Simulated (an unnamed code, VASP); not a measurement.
# Cross-check of HfO2 between VASP and the unnamed code, part 2 of 2

Wanted: the spread between two codes on one cell, functional and k mesh. The cell is taken from a series of runs on this material, whose earlier steps may have relaxed, scaled, displaced or heated it; both programs get it as it stands.

VASP 6.6.1 and the unnamed code.

So far: Set-up; VASP: zone-centre phonons, PBEsol.

## Step 2: VASP: zone-centre phonons, PBEsol (continued)

Level of this step: PBEsol; plane waves and PAW (O, Hf_pv) (VASP).

Numbers of over 12 decimals in the logs are rounded to 6 here.

Parts of OUTCAR (step 2):

```text
ion  position               nearest neighbor table
   1  0.250  0.250  0.250-   3 2.22   3 2.22   3 2.22   3 2.22
   2  0.750  0.750  0.750-   3 2.22   3 2.22   3 2.22   3 2.22
   3  0.000  0.000  0.000-   2 2.22   2 2.22   2 2.22   1 2.22   1 2.22   1 2.22   2 2.22   1 2.22

  LATTYP: Found a body centered tetragonal cell.
 ALAT       =     3.6740166490
 C/A-ratio  =     1.3590738107

 Subroutine GETGRP returns: Found 16 space group operations
 (whereof 16 operations were pure point group operations)

The static configuration has the point symmetry D_4h.

 Found     59 irreducible k-points:

   k-points           NKPTS =     59   k-points in BZ     NKDIM =     59   number of bands    NBANDS=     17

   dimension x,y,z NGX =    30 NGY =   30 NGZ =   30
   dimension x,y,z NGXF=    60 NGYF=   60 NGZF=   60

   ENCUT  =  600.0 eV  44.10 Ry    6.64 a.u.   7.20  7.20  7.34*2*pi/ulx,y,z

   NELECT =      22.0000    total number of electrons

 k-points in reciprocal lattice and weights: Automatic mesh
   0.00000000  0.00000000  0.00000000       0.002
   0.12500000  0.00000000  0.00000000       0.016
   0.25000000  0.00000000  0.00000000       0.016
   0.37500000  0.00000000  0.00000000       0.016
   0.50000000  0.00000000  0.00000000       0.008
   0.12500000  0.12500000  0.00000000       0.004
   0.25000000  0.12500000  0.00000000       0.016
   0.37500000  0.12500000  0.00000000       0.016
   0.50000000  0.12500000  0.00000000       0.016
[...]
-0.37500000  0.12500000  0.50000000       0.008
  -0.25000000  0.25000000  0.50000000       0.004

 average (electrostatic) potential at core
       1 -69.8368       2 -69.8368       3 -37.6126

  Total       -4.4356289     -4.4356289     -0.7106295      0.0000000      0.0000000      0.0000000
  in kB     -210.8770805   -210.8770805    -33.7844916      0.0000000      0.0000000      0.0000000
  external PRESSURE =    -151.8462175 kB  Pullay stress =       0.0000000 kB

  energy-cutoff  :      600.00
  volume of cell :       33.70
      direct lattice vectors                 reciprocal lattice vectors
     0.000000000  2.597922087  2.496629904    -0.192461507  0.192461507  0.200269972
     2.597922087  0.000000000  2.496629904     0.192461507 -0.192461507  0.200269972
     2.597922087  2.597922087  0.000000000     0.192461507  0.192461507 -0.200269972

 POSITION                                       TOTAL-FORCE (eV/Angst)
 -----------------------------------------------------------------------------------
      1.29896      1.29896      1.24831         0.000000      0.000000     -0.000000
      3.89688      3.89688      3.74494        -0.000000     -0.000000      0.000000
      0.00000      0.00000      0.00000        -0.000000     -0.000000      0.000000
 -----------------------------------------------------------------------------------
    total drift:                                0.000000     -0.000000      0.000000

 MACROSCOPIC STATIC DIELECTRIC TENSOR (including local field effects in DFT)
 ------------------------------------------------------
           5.475015     0.000000    -0.000000
           0.000000     5.475015    -0.000000
          -0.000000    -0.000000     5.201339
 ------------------------------------------------------

 PIEZOELECTRIC TENSOR (including local field effects)  for field in x, y, z        (C/m^2)
          XX          YY          ZZ          XY          YZ          ZX
  --------------------------------------------------------------------------------
  x     0.00000     0.00000     0.00000     0.00000     0.00000     0.00000
  y     0.00000     0.00000     0.00000     0.00000     0.00000     0.00000
  z     0.00000     0.00000     0.00000     0.00000     0.00000     0.00000

 BORN EFFECTIVE CHARGES (including local field effects) (in |e|, cummulative output)
 ---------------------------------------------------------------------------------
 ion    1
    1    -2.80347     0.00000     0.00000
    2     0.00000    -2.80347     0.00000
    3     0.00000     0.00000    -2.66712
 ion    2
    1    -2.80347     0.00000     0.00000
    2     0.00000    -2.80347     0.00000
    3     0.00000     0.00000    -2.66712
 ion    3
    1     5.60694     0.00000     0.00000
    2     0.00000     5.60694     0.00000
    3     0.00000     0.00000     5.33424

 Eigenvectors and eigenvalues of the dynamical matrix
 ----------------------------------------------------

   1 f  =   17.377657 THz   109.187041 2PiTHz  579.656252 cm-1    71.868183 meV
             X         Y         Z           dx          dy          dz
      1.298961  1.298961  1.248315     0.000000   -0.000000   -0.707107
      3.896883  3.896883  3.744945     0.000000    0.000000    0.707107
      0.000000  0.000000  0.000000    -0.000000    0.000000    0.000000

   2 f  =   15.249697 THz    95.816670 2PiTHz  508.675127 cm-1    63.067649 meV
             X         Y         Z           dx          dy          dz
      1.298961  1.298961  1.248315    -0.348850   -0.615064    0.000000
      3.896883  3.896883  3.744945     0.348850    0.615064   -0.000000
      0.000000  0.000000  0.000000     0.000000    0.000000    0.000000

   3 f  =   15.249697 THz    95.816670 2PiTHz  508.675127 cm-1    63.067649 meV
             X         Y         Z           dx          dy          dz
      1.298961  1.298961  1.248315    -0.615064    0.348850   -0.000000
      3.896883  3.896883  3.744945     0.615064   -0.348850    0.000000
      0.000000  0.000000  0.000000     0.000000   -0.000000    0.000000

   4 f  =    5.504463 THz    34.585563 2PiTHz  183.609134 cm-1    22.764621 meV
             X         Y         Z           dx          dy          dz
      1.298961  1.298961  1.248315     0.000000    0.000000   -0.651020
      3.896883  3.896883  3.744945     0.000000    0.000000   -0.651020
      0.000000  0.000000  0.000000     0.000000    0.000000    0.390315

   5 f  =    4.989928 THz    31.352639 2PiTHz  166.446065 cm-1    20.636673 meV
             X         Y         Z           dx          dy          dz
      1.298961  1.298961  1.248315     0.094726    0.644080    0.000000
      3.896883  3.896883  3.744945     0.094726    0.644080    0.000000
      0.000000  0.000000  0.000000    -0.056799   -0.386199    0.000000

   6 f  =    4.989928 THz    31.352639 2PiTHz  166.446065 cm-1    20.636673 meV
             X         Y         Z           dx          dy          dz
      1.298961  1.298961  1.248315     0.644080   -0.094726    0.000000
      3.896883  3.896883  3.744945     0.644080   -0.094726   -0.000000
      0.000000  0.000000  0.000000    -0.386199    0.056799    0.000000

   7 f/i=    0.002425 THz     0.015239 2PiTHz    0.080901 cm-1     0.010030 meV
             X         Y         Z           dx          dy          dz
      1.298961  1.298961  1.248315    -0.014803    0.275624   -0.000000
      3.896883  3.896883  3.744945    -0.014803    0.275624   -0.000000
      0.000000  0.000000  0.000000    -0.049374    0.919340   -0.000000

   8 f/i=    0.002425 THz     0.015239 2PiTHz    0.080901 cm-1     0.010030 meV
             X         Y         Z           dx          dy          dz
      1.298961  1.298961  1.248315     0.275624    0.014803   -0.000000
      3.896883  3.896883  3.744945     0.275624    0.014803   -0.000000
      0.000000  0.000000  0.000000     0.919340    0.049374   -0.000000

   9 f/i=    0.002446 THz     0.015369 2PiTHz    0.081592 cm-1     0.010116 meV
             X         Y         Z           dx          dy          dz
      1.298961  1.298961  1.248315     0.000000    0.000000    0.275994
      3.896883  3.896883  3.744945     0.000000    0.000000    0.275994
      0.000000  0.000000  0.000000     0.000000    0.000000    0.920682

 MACROSCOPIC STATIC DIELECTRIC TENSOR IONIC CONTRIBUTION
 ------------------------------------------------------
          60.975661     0.000000     0.000000
           0.000000    60.975661    -0.000000
           0.000000    -0.000000    45.358737
 ------------------------------------------------------

 ELASTIC MODULI CONTR FROM IONIC RELAXATION (kBar)
 Direction    XX          YY          ZZ          XY          YZ          ZX
 --------------------------------------------------------------------------------
 XX          -0.0000      0.0000      0.0000     -0.0000     -0.0000      0.0000
 YY           0.0000     -0.0000      0.0000      0.0000      0.0000     -0.0000
 ZZ           0.0000      0.0000     -0.0000      0.0000      0.0000      0.0000
 XY          -0.0000      0.0000      0.0000   -129.2037     -0.0000      0.0000
 YZ          -0.0000      0.0000      0.0000     -0.0000   -120.8751      0.0000
 ZX           0.0000     -0.0000      0.0000      0.0000      0.0000   -113.0737
 --------------------------------------------------------------------------------

 PIEZOELECTRIC TENSOR IONIC CONTR  for field in x, y, z        (C/m^2)
          XX          YY          ZZ          XY          YZ          ZX
  --------------------------------------------------------------------------------
  x     0.00000    -0.00000     0.00000     0.00000     0.00000    -0.00000
  y     0.00000     0.00000    -0.00000     0.00000    -0.00000     0.00000
  z    -0.00000    -0.00000     0.00000     0.00000    -0.00000    -0.00000
```

## Step 3: unnamed code: zone-centre phonons, PBEsol

The unnamed code runs on its PAW soft_1 files.

The same cell, functional and mesh now go to the unnamed code, which takes its cutoff from its data sets.

The input, input.yaml:

```yaml
crystal:
  lattice:
    - [0.0, 2.5979220867, 2.4966299038]
    - [2.5979220867, 0.0, 2.4966299038]
    - [2.5979220867, 2.5979220867, 0.0]
  atoms:
    - { symbol: O, position: [0.25, 0.25, 0.25] }
    - { symbol: O, position: [0.75, 0.75, 0.75] }
    - { symbol: Hf, position: [0.0, 0.0, 0.0] }
kpoints:
  mp_grid: { grid: [8, 8, 8] }
hamiltonian:
  xc: pbesol
  pseudopotentials: { kind: paw, paw: { folder: soft_1 }, xc_functional: pbe }
scf:
  occupations: { method: fixed }
output:
  eigenvalues: true
phonons:
  method: dfpt
  dielectric: true
  rigid_motions: translations
```

On the command line:

```bash
> dft run input.yaml --threads 4 --pin off --max-ram 10240MiB --backend cpu --events-out ev --progress --plain --runs-dir out
```

What it wrote:

```text
Engine: dft, x86_64-unknown-linux-gnu
Pseudopotentials: kind: paw
Pseudopotential: O, paw, valence charge 6, recommended cutoff 420 eV (normal), soft_1/O.paw
Pseudopotential: Hf, paw, valence charge 26, recommended cutoff 420 eV (normal), soft_1/Hf.paw
Functional definition: PBEsol
  exchange = pbesol_x
  correlation = pbesol_c
Crystal: 3 atoms, lattice volume = 33.701 Å³
Basis set: ecut = 420 eV, 653 PW (Γ), exchange–correlation on 50×50×50 points (8 copies of the dense FFT grid, shifted against one another)
Bands: 23, of which v1, the nominal top of the filled ones, is band 19 counted from 1 (18 counted from 0)
Symmetry: 16 space group operations
k-points: 260 of 512 (irreducible under 1 space group operation, time reversal used)
Non-local potential: O, projectors of the file, l = 0: 2, l = 1: 2, l = 2: 1
Non-local potential: Hf, projectors of the file, l = 0: 3, l = 1: 2, l = 2: 2, l = 3: 3
PAW form: soft (Blöchl's): semilocal exchange-correlation on the pseudo side does not see the compensation charge
PAW frozen core: O, regenerated for the run's functional, and the local potential with it (the file was generated under x = pbe(κ = 0.804, μ = 0.219515), c = pbe(β = 0.066725))
PAW frozen core: Hf, regenerated for the run's functional, and the local potential with it (the file was generated under x = pbe(κ = 0.804, μ = 0.219515), c = pbe(β = 0.066725))
PAW one-centre angular grid: O, 110 points (default); XC on 64 Gauss nodes
PAW one-centre angular grid: Hf, 590 points (default); XC on 64 Gauss nodes
Initial density: superposition of atomic densities (chi_scale 0.1, normalization cell, long waves kept (reshape's long-wave potential 0.00 eV rms))
Initial wavefunctions: pseudopotential atomic-orbital guess
Functional: x = pbesol(κ = 0.804, μ = 0.123457), c = pbesol(β = 0.046)
SCF iter   1: F=—  HF=-16726.318487 eV  |F-HF|=—  |Δ(HF+E_count)|=         —  Δρ=9.07e-2  dr2=1.99e0  ethr=3.10e-3  ⟨swp⟩=4.0  Hψ=19567  notcnv=0  defer=507
preconditioner: auto → none  [insulator: Δε(μ)=2.367 eV  Ē_g=19.006 eV  n_scr=14 (ndim 8)  ℏωp=38.4 eV  f_vac=0.004  ε∞_Penn≈5.1]
SCF iter   2: F=—  HF=-16725.866025 eV  |F-HF|=—  |Δ(HF+E_count)|=   4.52e-1  Δρ=4.17e-2  dr2=5.48e-1  ethr=3.10e-3  ⟨swp⟩=2.0  Hψ=14053  notcnv=0  defer=456
SCF iter   3: F=—  HF=-16725.747150 eV  |F-HF|=—  |Δ(HF+E_count)|=   1.19e-1  Δρ=2.61e-2  dr2=1.12e-1  ethr=1.44e-3  ⟨swp⟩=2.0  Hψ=10382  notcnv=0  defer=520
SCF iter   4: F=—  HF=-16725.739864 eV  |F-HF|=—  |Δ(HF+E_count)|=   7.29e-3  Δρ=1.04e-2  dr2=1.77e-2  ethr=2.96e-4  ⟨swp⟩=2.0  Hψ=8422  notcnv=0  defer=520
SCF iter   5: F=—  HF=-16725.740848 eV  |F-HF|=—  |Δ(HF+E_count)|=   9.84e-4  Δρ=3.54e-3  dr2=1.72e-3  ethr=4.66e-5  ⟨swp⟩=2.0  Hψ=11472  notcnv=0  defer=520
SCF iter   6: F=—  HF=-16725.740979 eV  |F-HF|=—  |Δ(HF+E_count)|=   1.31e-4  Δρ=4.91e-4  dr2=2.98e-5  ethr=4.53e-6  ⟨swp⟩=2.0  Hψ=9885  notcnv=0  defer=520
SCF iter   7: F=—  HF=-16725.741001 eV  |F-HF|=—  |Δ(HF+E_count)|=   2.20e-5  Δρ=4.67e-5  dr2=3.23e-7  ethr=7.83e-8  ⟨swp⟩=2.5  Hψ=10437  notcnv=0  defer=12
SCF iter   8: F=—  HF=-16725.741000 eV  |F-HF|=—  |Δ(HF+E_count)|=   1.53e-6  Δρ=3.91e-6  dr2=2.12e-9  ethr=8.50e-10  ⟨swp⟩=2.5  Hψ=10995  notcnv=0  defer=5
SCF iter   9: F=—  HF=-16725.741000 eV  |F-HF|=—  |Δ(HF+E_count)|=   1.78e-9  Δρ=7.77e-7  dr2=1.23e-10  ethr=5.57e-12  ⟨swp⟩=2.1  Hψ=10799  notcnv=0  defer=5
SCF iter  10: F=-16725.741000 eV  HF=-16725.741000 eV  |F-HF|=3.64e-12  |Δ(HF+E_count)|=  3.27e-11  Δρ=5.79e-8  dr2=6.50e-13  ethr=1.00e-12  ⟨swp⟩=7.6  Hψ=36898  notcnv=0
SCF 1 converged in 10 iterations: F = -16725.741000 eV  dr2 = 6.50e-13
  greatest PAW one-centre occupation: 0.999 electrons in one spin orbital (limit 2), on the Hf atom at site 2 (counted from 0), in its partial waves of l = 3
NSCF: frozen V_eff on 3 k-points
DFPT response loops at Γ: preconditioner auto → none (the input reference at scf.mixing.eps_inf says where Resta's filter doesn't serve); β = 0.50; Broyden in place of MSR1
SCF converged after 10 iterations
Free energy (F): -16725.741000 eV
Harris-Foulkes:  -16725.741000 eV  (|F-HF|=3.64e-12)
Internal energy: -16725.741000 eV  (E = F + TS)
E sigma→0 (E₀):  -16725.741000 eV
Fermi energy:    14.331186 eV
--- Per-component energies (eV) ---
  E_band       = -24.280750
  E_kinetic    = 738.103256
  E_local      = -7076.886113  (includes V_loc(G=0)·N_el)
  E_nonlocal   = 175.504850
  E_hartree    = 3361.501211
  E_xc         = -404.744627
  E_vxc        = -434.573206  (∫ρ·V_xc dr)
  E_paw        = -7891.273752  (= ΣΔE_a)
  E_vpaw       = -149.433850  (= ΣTr[D̂ρ^β])
  E_aug_tail   = 0.001817  (compensation charges beyond the density's cutoff)
  E_ewald      = -5629.269274
  E_core_change = 1.321632  (= ΣΔE_core)
  E_smearing   = -0.000000  (= −TS)
  E_closure    = -0.000000  (closes the sum)
  Σ components = -16725.741000   (vs F -16725.741000, Δ=0.00e0)
--- Band table (eV; the first three rows and the last of 260) ---
  k-point 0: bands = [... 15 lower, 8.8295, 13.2666, 13.2666, 13.7918, 17.5401, 17.8387, 19.4758, 24.0072]
  k-point 1: bands = [... 15 lower, 9.2209, 12.8562, 12.9977, 13.4393, 17.8476, 18.1086, 20.0675, 23.3526]
  k-point 2: bands = [... 15 lower, 10.1589, 12.0078, 12.5226, 12.8175, 18.3507, 18.4614, 20.7266, 22.8149]
  k-point 259: bands = [... 15 lower, 10.9698, 11.3463, 12.1962, 12.2654, 18.3636, 18.5208, 20.6496, 22.7034]
--- Phonons (Γ-DFPT): 4 representative perturbations + reference, on 260 of 512 k-points (Σ response iterations 18) ---
  k mesh reduced under 1 symmetry operation, with k and −k counted as one. Each operation leaves every solved perturbation unchanged. A smaller set is not considered because the run solves the response to a homogeneous field
  ASR residual: 1.348e-5 → 0.000e0 eV/Å²; symmetrization residual: 9.808e-7 eV/Å²
  ASR residual per site (eV/Å²): 1.35e-5 1.35e-5 6.10e-6
  Γ frequencies (cm⁻¹): 0.00 0.00 0.00 175.40 175.40 190.60 513.55 513.55 583.10
  ε∞ (high-frequency dielectric tensor):
        5.521198     0.000000     0.000000
        0.000000     5.521198     0.000000
        0.000000    -0.000000     5.243641
  ε⁰ (static dielectric tensor: ions relaxed, cell fixed):
       61.255313     0.000000    -0.000000
        0.000000    61.255313     0.000000
       -0.000000     0.000000    47.877128
  ε⁰ − ε∞ (ionic part):
       55.734115     0.000000    -0.000000
        0.000000    55.734115     0.000000
       -0.000000     0.000000    42.633487
  softest optical mode at Γ: 175.40 cm⁻¹; the repairs (sum rule, projections) moved no ω² at Γ by more than (0.62 cm⁻¹)²
  Born effective charges Z* (e; rows j = field, columns β = displacement):
    site 0:
        -2.82238    0.00000    0.00000
         0.00000   -2.82238    0.00000
         0.00000    0.00000   -2.68247
    site 1:
        -2.82238    0.00000    0.00000
         0.00000   -2.82238   -0.00000
         0.00000    0.00000   -2.68247
    site 2:
         5.64475    0.00000    0.00000
         0.00000    5.64475    0.00000
         0.00000   -0.00000    5.36493
  Z* charge neutrality: 2.981e-5 e pre-enforcement
  k-mesh period / interband length: 28.8 Å / 1.40 Å = 20.52 at k = (0.0000, 0.0000, 0.0000), direct gap 3.748 eV — 14 or more, which is no proof of convergence
  optical modes at Γ without the LO–TO term, one row a degenerate level:
      ω (cm⁻¹)  modes    IR ((D/Å)²/amu)
        175.40      2            54.1844
        190.60      1            24.4727
        513.55      2             0.0000
        583.10      1             0.0000
  optical modes at Γ + LO–TO along q̂ = [1.0000, 0.0000, 0.0000]:
      ω (cm⁻¹)  modes    IR ((D/Å)²/amu)
        175.40      1            27.0922
        190.60      1            24.4727
[...]
optical modes at Γ + LO–TO along q̂ = [0.0000, 1.0000, 0.0000]:
      ω (cm⁻¹)  modes    IR ((D/Å)²/amu)
[...]
190.60      1            24.4727
        513.55      2             0.0000
        583.10      1             0.0000
        584.22      1            27.0922
  optical modes at Γ + LO–TO along q̂ = [0.0000, 0.0000, 1.0000]:
      ω (cm⁻¹)  modes    IR ((D/Å)²/amu)
        175.40      2            54.1844
        513.55      2             0.0000
        575.94      1            24.4727
        583.10      1             0.0000
```

Run time: 32 s. Hardware: 4 threads of Intel Xeon Platinum 8559C (Emerald Rapids), shared host; peak memory 1.1 GiB.

## Step 4: Side by side

Known differences besides the potentials themselves: fixed occupations in the unnamed code, narrow Gaussian smearing in VASP; the data sets hold 38 valence electrons in the unnamed code (on its PAW soft_1 files) and 22 in VASP; the cutoff is 420 eV in the unnamed code and 600 eV in VASP; the unnamed code makes its cores anew for this functional, VASP keeps those of its PBE data sets. Total energies have different zeros and are not compared.

Compared:

```csv
quantity,unnamed code,VASP,difference
ε∞ xx,5.52,5.48,+0.84 %
ε∞ yy,5.52,5.48,+0.84 %
ε∞ zz,5.24,5.20,+0.81 %
Born charge of O1 (mean of the diagonal) (e),-2.78,-2.76,-0.02
Born charge of Hf3 (mean of the diagonal) (e),5.55,5.52,+0.04
optical mode 1 to 2 (cm⁻¹),175.4,166.4,+5.38 %
optical mode 3 (cm⁻¹),190.6,183.6,+3.81 %
optical mode 4 to 5 (cm⁻¹),513.5,508.7,+0.96 %
optical mode 6 (cm⁻¹),583.1,579.7,+0.59 %
```

Modes are paired by rising frequency, not by their patterns, so a pair may set unlike modes beside each other; they are those without the splitting of longitudinal modes.

## Step 5: Outcome

```json
{
  "r.m.s. difference of the optical zone-centre modes, each program's sorted by frequency (zone-centre phonons, PBEsol)": "6.7 cm⁻¹",
  "difference in optical mode 1 to 2 (zone-centre phonons, PBEsol)": "+5.4 %"
}
```

What this shows: The r.m.s. difference of the optical zone-centre modes, each program's sorted by frequency is 6.7 cm⁻¹ (zone-centre phonons, PBEsol). The data sets hold unlike numbers of valence electrons (38 in the unnamed code and 22 in VASP), so part of the differences may come from the potentials. Among the rows given in per cent, the largest difference of the zone-centre phonons, PBEsol pair is in optical mode 1 to 2, +5.4 %. Such differences can come from data sets, numerical settings and the points named under the comparisons, not from the functional's error against experiment.

[Lines on the potential files, build, host, timing and source positions are cut from VASP's logs without a mark.]

[Logs are printed without paths, hosts, clocks, repeated set-up lines and the standing remarks that a program may print on its own settings, such as how far it seeks lower states.]

[Hosts, paths, dates, database ids (printed as entryN), source tags and the programs' standing remarks are cut or masked in the printed files.]

[VASP runs that did not converge can be left out without a line of their own.]
